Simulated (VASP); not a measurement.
# Li3Au (Fm-3m) in VASP: further runs

Runs on Li3Au. Level: PBEsol. Tasks: single point.

All numbers are computed with VASP 6.6.1; they aren't measurements. Logs are shortened: lines on timing, memory, paths and dates and some standing lists are left out, and cuts for length are marked.

**1. The cell of the first run**

The structure is cubic, space group Fm-3m (No. 225). The conventional cell has a = 6.281 Å, b = 6.281 Å, c = 6.281 Å, α = 90.00°, β = 90.00°, γ = 90.00°. Li (site symmetry -43m) has 10 Li at 2.72 to 3.14 Å and 4 Au at 2.72 Å within 3.6 Å. Li (site symmetry m-3m) has 8 Li at 2.72 Å and 6 Au at 3.14 Å within 3.6 Å. Au (site symmetry m-3m) has 14 Li at 2.72 to 3.14 Å within 3.6 Å.

**2. Single point, PBEsol (volume scaled by 0.99)**

File INCAR:

```
SYSTEM = Li3Au
ALGO = Normal ; EDIFF = 1E-6
ENCUT = 520 ; GGA = PS
ISIF = 2 ; ISMEAR = -1
LASPH = .True. ; LCHARG = .False.
LREAL = .False. ; LWAVE = .False.
NBANDS = 18 ; NELM = 60
PREC = Accurate ; SIGMA = 0.03
```

File KPOINTS:

```
k-points
0
Gamma
  10 10 10
  0 0 0
```

File POSCAR:

```
Li3Au
1.0
    0.0000000000      3.1404614597      3.1404614597
    3.1404614597      0.0000000000      3.1404614597
    3.1404614597      3.1404614597      0.0000000000
Li Au
3 1
Direct
    0.2500000000      0.2500000000      0.2500000000
    0.7500000000      0.7500000000      0.7500000000
    0.5000000000      0.5000000000      0.5000000000
    0.0000000000      0.0000000000      0.0000000000
```

Potentials or basis: VASP PAW PBE potentials, release 64 (Li_sv, Au).

The run is started by

```console
> cat potpaw_PBE.64/Li_sv/POTCAR potpaw_PBE.64/Au/POTCAR > POTCAR
> mpirun -np 1 vasp_std > vasp.out
```

OUTCAR:

```text
SYSTEM = Li3Au
   EDIFF = 1E-6
   ENCUT = 520
   GGA = PS
   ISIF = 2
   ISMEAR = -1
   LASPH = .True.
   LREAL = .False.
   NELM = 60
   PREC = Accurate

 ion  position               nearest neighbor table
   1  0.250  0.250  0.250-   4 2.72   4 2.72   4 2.72   4 2.72
   2  0.750  0.750  0.750-   4 2.72   4 2.72   4 2.72   4 2.72
   3  0.500  0.500  0.500-
   4  0.000  0.000  0.000-   1 2.72   2 2.72   2 2.72   2 2.72   2 2.72   1 2.72   1 2.72   1 2.72

  LATTYP: Found a face centered cubic cell.
 ALAT       =     6.2809229194

  Lattice vectors:

 A1 = (   0.0000000000,   3.1404614597,   3.1404614597)
 A2 = (   3.1404614597,   0.0000000000,   3.1404614597)
 A3 = (   3.1404614597,   3.1404614597,   0.0000000000)

Analysis of symmetry for initial positions (statically):
=====================================================================
 Subroutine PRICEL returns:
 Original cell was already a primitive cell.

 Routine SETGRP: Setting up the symmetry group for a
 face centered cubic supercell.

 Subroutine GETGRP returns: Found 48 space group operations
 (whereof 48 operations were pure point group operations)
 out of a pool of 48 trial point group operations.

The static configuration has the point symmetry O_h .

Analysis of symmetry for dynamics (positions and initial velocities):
=====================================================================
 Subroutine PRICEL returns:
 Original cell was already a primitive cell.

 Routine SETGRP: Setting up the symmetry group for a
 face centered cubic supercell.

 Subroutine GETGRP returns: Found 48 space group operations
 (whereof 48 operations were pure point group operations)
 out of a pool of 48 trial point group operations.

The dynamic configuration has the point symmetry O_h .

 Subroutine INISYM returns: Found 48 space group operations
 (whereof 48 operations are pure point group operations),
 and found     1 'primitive' translations

----------------------------------------------------------------------------------------

                                     Primitive cell

  volume of cell :      61.9456

  direct lattice vectors                    reciprocal lattice vectors
     0.000000000  3.140461460  3.140461460    -0.159212271  0.159212271  0.159212271
     3.140461460  0.000000000  3.140461460     0.159212271 -0.159212271  0.159212271
[... 82 lines left out ...]
   ICHARG =      2    charge: 1-file 2-atom 10-const
   ISPIN  =      1    spin polarized calculation?
   LNONCOLLINEAR =      F non collinear calculations
   LSORBIT =      F    spin-orbit coupling
   LASPH  =      T    aspherical Exc in radial PAW
   ENCUT  =  520.0 eV  38.22 Ry    6.18 a.u.   8.26  8.26  8.26*2*pi/ulx,y,z
   NELM   =     60;   NELMIN=  2; NELMDL= -5     # of ELM steps
   EDIFF  = 0.1E-05   stopping-criterion for ELM
   LREAL  =      F    real-space projection
   EDIFFG = 0.1E-04   stopping-criterion for IOM
   NSW    =      0    number of steps for IOM
   IBRION =     -1    ionic relax: 0-MD 1-quasi-New 2-CG
   NFREE  =      0    steps in history (QN), initial steepest desc. (CG)
   ISIF   =      2    stress and relaxation
   ISYM   =      2    0-nonsym 1-usesym 2-fastsym
   POTIM  = 0.5000    time-step for ionic-motion
   TEBEG  =    0.0;   TEEND  =   0.0 temperature during run
   PSTRESS=    0.0 pullay stress
   NELECT =      20.0000    total number of electrons
   NUPDOWN=      -1.0000    fix difference up-down
   EMIN   =  10.00;   EMAX   =-10.00  energy-range for DOS
   EFERMI =   0.00;   METHOD = LEGACY
   ISMEAR =    -1;   SIGMA  =   0.03  broadening in eV -4-tet -1-fermi 0-gaus
   EFERMI_NEDOS =   21; number of points for ismear=-14 and -15
   IALGO  =     38    algorithm
   IMIX   =      4    mixing-type and parameters
     AMIX     =   0.40;   BMIX     =  1.00
     AMIX_MAG =   1.60;   BMIX_MAG =  1.00
  volume/ion in A,a.u.               =      15.49       104.51
  Fermi-wavevector in a.u.,A,eV,Ry     =   1.123090  2.122333 17.161463  1.261332
  Thomas-Fermi vector in A             =   2.259754
   LORBIT       =      0    0 simple, 1 ext, 2 COOP (PROOUT), +10 PAW based schemes
   GGA     = PS    functional components
   LHFCALC =     F    Hartree Fock is set to
   AEXX    =    0.0000 exact exchange contribution
   IVDW    =     0    specifies the selected vdW correction
   LEPSILON=     F    determine dielectric tensor
   LRPA    =     F    only Hartree local field effects (RPA)
 non-spin polarized calculation
  energy-cutoff  :      520.00
  volume of cell :       61.95
 maximum number of plane-waves:      1695
 NGX is ok and might be reduce to    36
   NGX = 17   NGY = 17   NGZ = 17

 number of electron      20.0000011 magnetization

 Free energy of the ion-electron system (eV)
  ---------------------------------------------------
  ext. energy  EPLUGINS =         0.00000000
  ---------------------------------------------------
  free energy    TOTEN  =       -11.29811108 eV

  energy without entropy =      -11.29520561  energy(sigma->0) =      -11.29665835

 E-fermi :   3.5703     XC(G=0):  -9.2233

 val. band max:        3.5621836454   @ k =   0.5000   0.4000   0.0000
 cond. band min:       3.6350472267   @ k =  -0.3000   0.5000   0.2000
 fundamental gap:      0.0728635813
 Fermi energy:         3.5702723173

 k-point     1 :       0.0000    0.0000    0.0000
  band No.  band energies     occupation
      1     -42.1541      2.00000
      2     -41.5709      2.00000
      3     -41.5566      2.00000
      4      -2.4070      2.00000
      5      -0.9002      2.00000
      6      -0.9002      2.00000
[... 481 lines left out ...]
      5      -0.8753      2.00000
      6      -0.6393      2.00000
[... 10 lines left out ...]
     17      14.5205      0.00000
     18      15.4775      0.00000

 [... further k-points ...]
[... 5 lines left out ...]
  --------------------------------------------------------------------------------------
  -------------------------------------------------------------------------------------
  Total       -0.4523628     -0.4523628     -0.4523628      0.0000000     -0.0000000      0.0000000
  in kB      -11.7000322    -11.7000322    -11.7000322      0.0000000     -0.0000000      0.0000000
  external PRESSURE =     -11.7000322 kB  Pullay stress =       0.0000000 kB

 VOLUME and BASIS-vectors are now :
 -----------------------------------------------------------------------------
  energy-cutoff  :      520.00
  volume of cell :       61.95
      direct lattice vectors                 reciprocal lattice vectors
     0.000000000  3.140461460  3.140461460    -0.159212271  0.159212271  0.159212271
     3.140461460  0.000000000  3.140461460     0.159212271 -0.159212271  0.159212271
     3.140461460  3.140461460  0.000000000     0.159212271  0.159212271 -0.159212271

 POSITION                                       TOTAL-FORCE (eV/Angst)
 -----------------------------------------------------------------------------------
      1.57023      1.57023      1.57023         0.000000      0.000000      0.000000
      4.71069      4.71069      4.71069        -0.000000     -0.000000     -0.000000
      3.14046      3.14046      3.14046        -0.000000     -0.000000     -0.000000
      0.00000      0.00000      0.00000        -0.000000     -0.000000     -0.000000
 -----------------------------------------------------------------------------------
    total drift:                               -0.000000      0.000000      0.000000

  FREE ENERGIE OF THE ION-ELECTRON SYSTEM (eV)
  ---------------------------------------------------
  free  energy   TOTEN  =       -11.2981110824 eV

  energy  without entropy=      -11.2952056133  energy(sigma->0) =      -11.29665835
```

OSZICAR:

```text
N       E                     dE             d eps       ncg     rms          rms(c)
DAV:   1     0.104398644661E+03    0.10440E+03   -0.89203E+03  1700   0.114E+03
DAV:   2    -0.565985005330E-01   -0.10446E+03   -0.98473E+02  1916   0.261E+02
DAV:   3    -0.120805417430E+02   -0.12024E+02   -0.11888E+02  3176   0.522E+01
DAV:   4    -0.123444110938E+02   -0.26387E+00   -0.26345E+00  2156   0.117E+01
DAV:   5    -0.123515896308E+02   -0.71785E-02   -0.71776E-02  2534   0.152E+00    0.647E+00
DAV:   6    -0.113686109249E+02    0.98298E+00   -0.40988E+00  1772   0.145E+01    0.218E+00
DAV:   7    -0.113121655213E+02    0.56445E-01   -0.20617E-01  1784   0.334E+00    0.578E-01
DAV:   8    -0.113001048631E+02    0.12061E-01   -0.10173E-02  2182   0.663E-01    0.257E-01
DAV:   9    -0.112980915481E+02    0.20133E-02   -0.61429E-03  2638   0.478E-01    0.868E-02
DAV:  10    -0.112981200290E+02   -0.28481E-04   -0.26853E-04  2100   0.121E-01    0.228E-02
DAV:  11    -0.112981110298E+02    0.89992E-05   -0.38578E-05  2060   0.517E-02    0.470E-03
DAV:  12    -0.112981110824E+02   -0.52612E-07   -0.99474E-07  1812   0.789E-03
   1 F= -.11298111E+02 E0= -.11296658E+02  d E =-.290547E-02
```

stdout:

```text
POSCAR found type information on POSCAR LiAu
 POSCAR found :  2 types and       4 ions
 scaLAPACK will be used
 -----------------------------------------------------------------------------
|                                                                             |
|                                                                             |
|     You enforced a specific xc type in the INCAR file but a different       |
|     I HOPE YOU KNOW WHAT YOU ARE DOING!                                     |
|                                                                             |
 -----------------------------------------------------------------------------

 LDA part: xc-table for (Slater+PW92), standard interpolation
 POSCAR, INCAR and KPOINTS ok, starting setup
 FFT: planning ... GRIDC
 FFT: planning ... GRID_SOFT
 FFT: planning ... GRID
 WAVECAR not read
 entering main loop
```

It took 43 s on 1 thread of Intel Xeon Platinum 8259CL at 2.50GHz (Skylake/Cascade Lake), shared host; peak memory 0.22 GiB.

What came out:

- Free energy: -11.2981 eV
- Band gap on the k mesh: zero (band 10 reaches 7.59 eV, above the bottom of band 11 at 2.92 eV)

Levels at points of the mesh, in eV from the Fermi level:
| k point | band 8 | band 9 | band 10 | band 11 | band 12 | band 13 |
| --- | --- | --- | --- | --- | --- | --- |
| (0.00, 0.00, 0.00) | -4.10 | -4.10 | 4.02 | 4.02 | 4.02 | 5.88 |
| (0.50, 0.00, 0.00) | -3.99 | -3.58 | -2.07 | 3.03 | 3.03 | 4.53 |
| (0.50, 0.50, 0.00) | -3.95 | -3.13 | -1.34 | 0.07 | 0.07 | 3.90 |

Caveat: the cutoff is under 1.25 times the usual one of these potentials, so pressure, stress and relaxed cells hold a basis-set (Pulay) error; the PAW data sets were made with another functional, which shifts forces and pressure a little; spin-orbit coupling is left out, which moves the levels of the heavy elements.

[end of part 1 of 2]
